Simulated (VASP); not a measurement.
# Ac (Fm-3m) in VASP: settings compared

Ac is run at these levels: PBEsol, LDA; tasks: single point.

All numbers are computed with VASP 6.6.1; they aren't measurements. Logs are shortened: lines on timing, memory, paths and dates and some standing lists are left out, and cuts for length are marked.

## 1. The cell of the first run

It takes space group Fm-3m (No. 225, cubic). Conventional cell: a = 5.275 Å, b = 5.275 Å, c = 5.275 Å, α = 90.00°, β = 90.00°, γ = 90.00°. Within 4.9 Å of Ac (site symmetry m-3m) lie 12 Ac at 3.73 Å.

## 2. Single point, PBEsol (36.70 Å³/atom)

INCAR

```
PREC = Accurate ; ENCUT = 500
EDIFF = 1E-6 ; ISMEAR = -1
SIGMA = 0.05 ; LREAL = False
LASPH = True ; NELM = 200
ALGO = Normal ; ISIF = 2
LWAVE = False ; LCHARG = True
GGA = PS ; LELF = True
LVHAR = True ; NBANDS = 12
GGA_COMPAT = False ; LMAXMIX = 6
```

KPOINTS

```
Automatic mesh
0
Gamma
  9 9 9
```

POSCAR

```
Ac
1.0
    0.0000000000      2.6376773153      2.6376773153
    2.6376773153      0.0000000000      2.6376773153
    2.6376773153      2.6376773153      0.0000000000
Ac
1
Direct
    0.0000000000      0.0000000000      0.0000000000
```

Potentials or basis: VASP PAW PBE potentials, release 64 (Ac).

Command:

```
$ cat potpaw_PBE.64/Ac/POTCAR > POTCAR
$ mpirun -np 1 vasp_std > vasp.out
```

OUTCAR:

```text
PREC = Accurate
   ENCUT = 500
   EDIFF = 1E-6
   ISMEAR = -1
   LREAL = False
   LASPH = True
   NELM = 200
   ISIF = 2
   GGA = PS

 ion  position               nearest neighbor table
   1  0.000  0.000  0.000-

  LATTYP: Found a face centered cubic cell.
 ALAT       =     5.2753546306

  Lattice vectors:

 A1 = (   0.0000000000,   2.6376773153,   2.6376773153)
 A2 = (   2.6376773153,   0.0000000000,   2.6376773153)
 A3 = (   2.6376773153,   2.6376773153,   0.0000000000)

Analysis of symmetry for initial positions (statically):
=====================================================================
 Subroutine PRICEL returns:
 Original cell was already a primitive cell.

 Routine SETGRP: Setting up the symmetry group for a
 face centered cubic supercell.

 Subroutine GETGRP returns: Found 48 space group operations
 (whereof 48 operations were pure point group operations)
 out of a pool of 48 trial point group operations.

The static configuration has the point symmetry O_h .

Analysis of symmetry for dynamics (positions and initial velocities):
=====================================================================
 Subroutine PRICEL returns:
 Original cell was already a primitive cell.

 Routine SETGRP: Setting up the symmetry group for a
 face centered cubic supercell.

 Subroutine GETGRP returns: Found 48 space group operations
 (whereof 48 operations were pure point group operations)
 out of a pool of 48 trial point group operations.

The dynamic configuration has the point symmetry O_h .

 Subroutine INISYM returns: Found 48 space group operations
 (whereof 48 operations are pure point group operations),
 and found     1 'primitive' translations

----------------------------------------------------------------------------------------

                                     Primitive cell

  volume of cell :      36.7024

  direct lattice vectors                    reciprocal lattice vectors
     0.000000000  2.637677315  2.637677315    -0.189560716  0.189560716  0.189560716
     2.637677315  0.000000000  2.637677315     0.189560716 -0.189560716  0.189560716
     2.637677315  2.637677315  0.000000000     0.189560716  0.189560716 -0.189560716

  length of vectors
     3.730239032  3.730239032  3.730239032     0.328328791  0.328328791  0.328328791

  position of ions in fractional coordinates (direct lattice)
     0.000000000  0.000000000  0.000000000

  ion indices of the primitive-cell ions
   primitive index   ion index
                 1           1

----------------------------------------------------------------------------------------

 KPOINTS: Automatic mesh

Automatic generation of k-mesh.
 Grid dimensions read from file:
 generate k-points for:    9    9    9

 Generating k-lattice:

  Cartesian coordinates                     Fractional coordinates (reciprocal lattice)
    -0.021062302  0.021062302  0.021062302     0.111111111  0.000000000  0.000000000
     0.021062302 -0.021062302  0.021062302     0.000000000  0.111111111  0.000000000
     0.021062302  0.021062302 -0.021062302     0.000000000  0.000000000  0.111111111

  Length of vectors
     0.036480977  0.036480977  0.036480977

  Shift w.r.t. Gamma in fractional coordinates (k-lattice)
     0.000000000  0.000000000  0.000000000

 Subroutine IBZKPT returns following result:
 ===========================================

 Found     35 irreducible k-points:

 Following reciprocal coordinates:
            Coordinates               Weight
  0.000000  0.000000  0.000000      1.000000
  0.111111  0.000000  0.000000      8.000000
  0.222222  0.000000  0.000000      8.000000
  0.333333  0.000000  0.000000      8.000000
  0.444444  0.000000  0.000000      8.000000
  0.111111  0.111111  0.000000      6.000000
[... 16 lines left out ...]
 -0.333333  0.333333  0.000000     12.000000
  0.444444  0.444444  0.000000      6.000000
 [... further k-points ...]
   k-points           NKPTS =     35   k-points in BZ     NKDIM =     35   number of bands    NBANDS=     12
   number of dos      NEDOS =    301   number of ions     NIONS =      1
   total plane-waves  NPLWV =  21952
   dimension x,y,z NGX =    28 NGY =   28 NGZ =   28
   dimension x,y,z NGXF=    56 NGYF=   56 NGZF=   56
   ions per type =               1
   NGX,Y,Z   is equivalent  to a cutoff of  12.48, 12.48, 12.48 a.u.
   NGXF,Y,Z  is equivalent  to a cutoff of  24.96, 24.96, 24.96 a.u.
 SYSTEM =  unknown system
   PREC   = accura    normal or accurate (medium, high low for compatibility)
   ISTART =      0    job   : 0-new  1-cont  2-samecut
   ICHARG =      2    charge: 1-file 2-atom 10-const
   ISPIN  =      1    spin polarized calculation?
   LNONCOLLINEAR =      F non collinear calculations
   LSORBIT =      F    spin-orbit coupling
   LASPH  =      T    aspherical Exc in radial PAW
   ENCUT  =  500.0 eV  36.75 Ry    6.06 a.u.   6.80  6.80  6.80*2*pi/ulx,y,z
   NELM   =    200;   NELMIN=  2; NELMDL= -5     # of ELM steps
   EDIFF  = 0.1E-05   stopping-criterion for ELM
   LREAL  =      F    real-space projection
   EDIFFG = 0.1E-04   stopping-criterion for IOM
   NSW    =      0    number of steps for IOM
   IBRION =     -1    ionic relax: 0-MD 1-quasi-New 2-CG
   NFREE  =      0    steps in history (QN), initial steepest desc. (CG)
   ISIF   =      2    stress and relaxation
   ISYM   =      2    0-nonsym 1-usesym 2-fastsym
   POTIM  = 0.5000    time-step for ionic-motion
   TEBEG  =    0.0;   TEEND  =   0.0 temperature during run
   PSTRESS=    0.0 pullay stress
   NELECT =      11.0000    total number of electrons
   NUPDOWN=      -1.0000    fix difference up-down
   EMIN   =  10.00;   EMAX   =-10.00  energy-range for DOS
   EFERMI =   0.00;   METHOD = LEGACY
   ISMEAR =    -1;   SIGMA  =   0.05  broadening in eV -4-tet -1-fermi 0-gaus
   EFERMI_NEDOS =   21; number of points for ismear=-14 and -15
   IALGO  =     38    algorithm
   IMIX   =      4    mixing-type and parameters
     AMIX     =   0.40;   BMIX     =  1.00
     AMIX_MAG =   1.60;   BMIX_MAG =  1.00
  volume/ion in A,a.u.               =      36.70       247.68
  Fermi-wavevector in a.u.,A,eV,Ry     =   1.095572  2.070330 16.330759  1.200277
  Thomas-Fermi vector in A             =   2.231898
   LORBIT       =      0    0 simple, 1 ext, 2 COOP (PROOUT), +10 PAW based schemes
   GGA     = PS    functional components
   LHFCALC =     F    Hartree Fock is set to
   AEXX    =    0.0000 exact exchange contribution
   IVDW    =     0    specifies the selected vdW correction
   LEPSILON=     F    determine dielectric tensor
   LRPA    =     F    only Hartree local field effects (RPA)
 non-spin polarized calculation
  energy-cutoff  :      500.00
  volume of cell :       36.70
 maximum number of plane-waves:       944
   NGX = 13   NGY = 13   NGZ = 13

 number of electron      11.0000001 magnetization

 Free energy of the ion-electron system (eV)
  ---------------------------------------------------
  ext. energy  EPLUGINS =         0.00000000
  ---------------------------------------------------
  free energy    TOTEN  =        -4.42055475 eV

  energy without entropy =       -4.40801526  energy(sigma->0) =       -4.41428501

 E-fermi :   7.7175     XC(G=0): -10.3807

 val. band max:        7.6052529799   @ k =  -0.2222   0.3333   0.1111
 cond. band min:       7.7479786140   @ k =  -0.4444   0.2222   0.0000
 fundamental gap:      0.1427256341
 Fermi energy:         7.7174917718

 k-point     1 :       0.0000    0.0000    0.0000
  band No.  band energies     occupation
      1     -27.5952      2.00000
      2      -6.2815      2.00000
      3      -6.2815      2.00000
      4      -6.2815      2.00000
      5       3.4153      2.00000
      6       9.4111      0.00000
      7       9.4111      0.00000
      8       9.4111      0.00000
      9      10.1353      0.00000
     10      11.9047      0.00000
     11      11.9047      0.00000
     12      11.9047      0.00000

 k-point     2 :       0.1111    0.0000    0.0000
  band No.  band energies     occupation
      1     -27.5707      2.00000
      2      -6.6202      2.00000
      3      -6.3178      2.00000
      4      -6.3178      2.00000
      5       3.9235      2.00000
      6       8.6367      0.00000
      7       9.5437      0.00000
      8       9.5437      0.00000
      9      11.0604      0.00000
     10      11.4197      0.00000
     11      11.4197      0.00000
     12      11.8246      0.00000

 k-point     3 :       0.2222    0.0000    0.0000
  band No.  band energies     occupation
      1     -27.5078      2.00000
      2      -7.3696      2.00000
      3      -6.4080      2.00000
      4      -6.4080      2.00000
      5       4.9212      2.00000
      6       8.3170      0.00001
      7       9.6440      0.00000
      8       9.6440      0.00000
      9      10.9684      0.00000
     10      11.1670      0.00000
     11      11.1670      0.00000
     12      12.7432      0.00000
[... 286 lines left out ...]
 k-point    23 :      -0.3333    0.3333    0.0000
  band No.  band energies     occupation
      1     -27.3263      2.00000
      2      -7.8942      2.00000
      3      -7.8621      2.00000
      4      -6.8273      2.00000
      5       6.3151      2.00000
      6       8.2058      0.00011
      7       9.3886      0.00000
      8      10.7800      0.00000
      9      10.9550      0.00000
     10      11.6249      0.00000
     11      13.4947      0.00000
     12      13.6331      0.00000

 k-point    24 :       0.4444    0.4444    0.0000
  band No.  band energies     occupation
      1     -27.3178      2.00000
      2      -8.3648      2.00000
      3      -7.0936      2.00000
      4      -7.0936      2.00000
      5       5.2139      2.00000
      6       5.9737      2.00000
      7      11.5198      0.00000
      8      12.1353      0.00000
      9      12.1353      0.00000
     10      12.5600      0.00000
     11      13.7035      0.00000
     12      13.7035      0.00000

 [... further k-points ...]

------------------------ aborting loop because EDIFF is reached ----------------------------------------

  FORCE on cell =-STRESS in cart. coord.  units (eV):
  Direction    XX          YY          ZZ          XY          YZ          ZX
  --------------------------------------------------------------------------------------
  -------------------------------------------------------------------------------------
  Total        1.0700659      1.0700659      1.0700659     -0.0000000      0.0000000      0.0000000
  in kB       46.7117499     46.7117499     46.7117499     -0.0000000      0.0000000      0.0000000
  external PRESSURE =      46.7117499 kB  Pullay stress =       0.0000000 kB

 VOLUME and BASIS-vectors are now :
 -----------------------------------------------------------------------------
  energy-cutoff  :      500.00
  volume of cell :       36.70
      direct lattice vectors                 reciprocal lattice vectors
     0.000000000  2.637677315  2.637677315    -0.189560716  0.189560716  0.189560716
     2.637677315  0.000000000  2.637677315     0.189560716 -0.189560716  0.189560716
     2.637677315  2.637677315  0.000000000     0.189560716  0.189560716 -0.189560716

 POSITION                                       TOTAL-FORCE (eV/Angst)
 -----------------------------------------------------------------------------------
      0.00000      0.00000      0.00000        -0.000000     -0.000000      0.000000
 -----------------------------------------------------------------------------------
    total drift:                                0.000000      0.000000      0.000000

  FREE ENERGIE OF THE ION-ELECTRON SYSTEM (eV)
  ---------------------------------------------------
  free  energy   TOTEN  =        -4.4205547514 eV

  energy  without entropy=       -4.4080152635  energy(sigma->0) =       -4.41428501
```

It took 42 s on 1 thread of Intel Xeon 8259CL, shared host; peak memory 0.17 GiB.

Results:

- Free energy: -4.4206 eV
- Pressure: 4.7 GPa
- Band gap on the k mesh: zero (an odd number of electrons rules out a gap without spin polarisation)

Caveat: the cell stands under pressure; the PAW data sets were made with another functional, which shifts forces and pressure a little; spin-orbit coupling is left out, which moves the levels of the heavy elements.

## 3. Single point, PBEsol (38.20 Å³/atom)

This run uses another cell than the first one, of 38.20 Å³/atom.

INCAR

```
PREC = Accurate
ENCUT = 500
EDIFF = 1E-6
ISMEAR = -1
SIGMA = 0.05
LREAL = F
LASPH = T
NELM = 200
ALGO = Normal
ISIF = 2
LWAVE = F
LCHARG = T
GGA = PS
LELF = T
LVHAR = T
NBANDS = 12
GGA_COMPAT = F
LMAXMIX = 6
```

KPOINTS is that of step 2.

POSCAR

```
Ac
1.0
    0.0000000000      2.6730866052      2.6730866052
    2.6730866052      0.0000000000      2.6730866052
    2.6730866052      2.6730866052      0.0000000000
Ac
1
Direct
    0.0000000000      0.0000000000      0.0000000000
```

Potentials or basis: VASP PAW PBE potentials, release 64 (Ac).

Command:

```
$ cat potpaw_PBE.64/Ac/POTCAR > POTCAR
$ mpirun -np 1 vasp_std > vasp.out
```

Wall time 37 s (1 thread of Intel Xeon 8259CL, shared host); peak memory 0.17 GiB.

Results (log left out):

- Free energy: -4.4571 eV
- Pressure: 3.2 GPa
- Band gap on the k mesh: zero (an odd number of electrons rules out a gap without spin polarisation)

Levels at points of the mesh, in eV from the Fermi level:
```
           k point  band 2  band 3  band 4  band 5  band 6  band 7  band 8  band 9
(0.00, 0.00, 0.00)  -14.12  -14.12  -14.12   -4.29    1.68    1.68    1.68    2.51
```

Caveat: the cell stands under pressure; the PAW data sets were made with another functional, which shifts forces and pressure a little; spin-orbit coupling is left out, which moves the levels of the heavy elements.

## 4. Single point, LDA (36.70 Å³/atom)

INCAR

```
PREC = Accurate
ENCUT = 500
EDIFF = 1E-6
ISMEAR = -1
SIGMA = 0.05
LREAL = False
LASPH = True
NELM = 200
ALGO = Normal
ISIF = 2
LWAVE = False
LCHARG = True
LELF = True
LVHAR = True
NBANDS = 12
GGA_COMPAT = False
LMAXMIX = 6
```

KPOINTS is that of step 3.

POSCAR

```
Ac
1.0
    0.0000000000      2.6376773153      2.6376773153
    2.6376773153      0.0000000000      2.6376773153
    2.6376773153      2.6376773153      0.0000000000
Ac
1
Direct
    0.0000000000      0.0000000000      0.0000000000
```

Potentials or basis: VASP PAW LDA potentials, release 64 (Ac).

Command:

```
$ cat potpaw_LDA.64/Ac/POTCAR > POTCAR
$ mpirun -np 1 vasp_std > vasp.out
```

It took 31 s on 1 thread of Intel Xeon 8259CL, shared host; peak memory 0.16 GiB.

The run converged. Its results:

```yaml
Free_energy: -4.6287 eV
Pressure: 3.3 GPa
Band_gap_on_the_k_mesh: zero (an odd number of electrons rules out a gap without spin polarisation)
```

Levels at points of the mesh, in eV from the Fermi level:
| k point | band 3 | band 4 | band 5 | band 6 | band 7 | band 8 |
| --- | --- | --- | --- | --- | --- | --- |
| (0.00, 0.00, 0.00) | -14.02 | -14.02 | -4.26 | 1.66 | 1.66 | 1.66 |

Caveat: the cell stands under pressure; spin-orbit coupling is left out, which moves the levels of the heavy elements.

## 5. Single point, LDA (37.45 Å³/atom)

This run uses another cell than the first one, of 37.45 Å³/atom.

INCAR

```
  PREC = Accurate
  ENCUT = 500
  EDIFF = 1E-6
  ISMEAR = -1
  SIGMA = 0.05
  LREAL = F
  LASPH = T
  NELM = 200
  ALGO = Normal
  ISIF = 2
  LWAVE = F
  LCHARG = F
  GGA = CA
  NBANDS = 12
  GGA_COMPAT = F
  LMAXMIX = 6
```

KPOINTS is that of step 4.

POSCAR

```
Ac
1.0
    0.0000000000      2.6555000000      2.6555000000
    2.6555000000      0.0000000000      2.6555000000
    2.6555000000      2.6555000000      0.0000000000
Ac
1
Direct
    0.0000000000      0.0000000000      0.0000000000
```

Command:

```
$ cat potpaw_LDA.64/Ac/POTCAR > POTCAR
$ mpirun -np 1 vasp_std > vasp.out
```

It took 30 s on 1 thread of Intel Xeon 8259CL, shared host; peak memory 0.16 GiB.

Results (log left out):

- Free energy: -4.6425 eV
- Pressure: 2.6 GPa
- Band gap on the k mesh: zero (an odd number of electrons rules out a gap without spin polarisation)

Levels at points of the mesh, in eV from the Fermi level:
| k point | band 2 | band 3 | band 4 | band 5 | band 6 | band 7 | band 8 | band 9 |
| --- | --- | --- | --- | --- | --- | --- | --- | --- |
| (0.00, 0.00, 0.00) | -14.08 | -14.08 | -14.08 | -4.26 | 1.65 | 1.65 | 1.65 | 2.38 |

Caveat: spin-orbit coupling is left out, which moves the levels of the heavy elements.

## 6. Single point, LDA (38.20 Å³/atom)

This run uses another cell than the first one, of 38.20 Å³/atom.

INCAR

```
SYSTEM = Ac
ALGO = Normal
EDIFF = 1E-6
ENCUT = 500
GGA = CA
GGA_COMPAT = .False.
ISIF = 2
ISMEAR = -1
LASPH = .True.
LCHARG = .False.
LMAXMIX = 6
LREAL = .False.
LWAVE = .False.
NBANDS = 12
NELM = 200
PREC = Accurate
SIGMA = 0.05
```

KPOINTS

```
k-points
0
Gamma
  9 9 9
  0 0 0
```

POSCAR

```
Ac
1.0
    0.0000000000      2.6730866052      2.6730866052
    2.6730866052      0.0000000000      2.6730866052
    2.6730866052      2.6730866052      0.0000000000
Ac
1
Direct
    0.0000000000      0.0000000000      0.0000000000
```

Potentials or basis: VASP PAW LDA potentials, release 64 (Ac).

Command:

```
$ cat potpaw_LDA.64/Ac/POTCAR > POTCAR
$ mpirun -np 1 vasp_std > vasp.out
```

It took 28 s on 1 thread of Intel Xeon 8259CL, shared host; peak memory 0.16 GiB.

The run converged. Its results:

```yaml
Free_energy: -4.6531 eV
Pressure: 1.9 GPa
Band_gap_on_the_k_mesh: zero (an odd number of electrons rules out a gap without spin polarisation)
```

Levels at points of the mesh, in eV from the Fermi level:
```csv
k point,band 3,band 4,band 5,band 6,band 7,band 8
"(0.00, 0.00, 0.00)",-14.14,-14.14,-4.25,1.64,1.64,1.64
```

Caveat: spin-orbit coupling is left out, which moves the levels of the heavy elements.

## 7. The runs side by side

```tsv
level	potentials or basis	cell	gap on the mesh (eV)	pressure (GPa)
PBEsol	VASP PAW PBE potentials, release 64 (Ac)	a = 3.730 Å, angles 60.0°, 1 atom	none	4.7
PBEsol	VASP PAW PBE potentials, release 64 (Ac)	a = 3.780 Å, angles 60.0°, 1 atom	none	3.2
LDA	VASP PAW LDA potentials, release 64 (Ac)	a = 3.730 Å, angles 60.0°, 1 atom	none	3.3
LDA	VASP PAW LDA potentials, release 64 (Ac)	a = 3.755 Å, angles 60.0°, 1 atom	none	2.6
LDA	VASP PAW LDA potentials, release 64 (Ac)	a = 3.780 Å, angles 60.0°, 1 atom	none	1.9
```

Alike in all rows: task single point; no spin polarisation; k mesh 9 × 9 × 9; cutoff (eV) 500; smearing fermi-dirac 0.05 eV.

Caveats: spin-orbit coupling is left out, which moves the levels of the heavy elements; the cell stands under pressure (at least some runs); the PAW data sets were made with another functional, which shifts forces and pressure a little (at least some runs).

Absolute energies hang on the potentials; compare differences alone.

The gap in the log of VASP goes by the Fermi energy; the results here count the filled bands.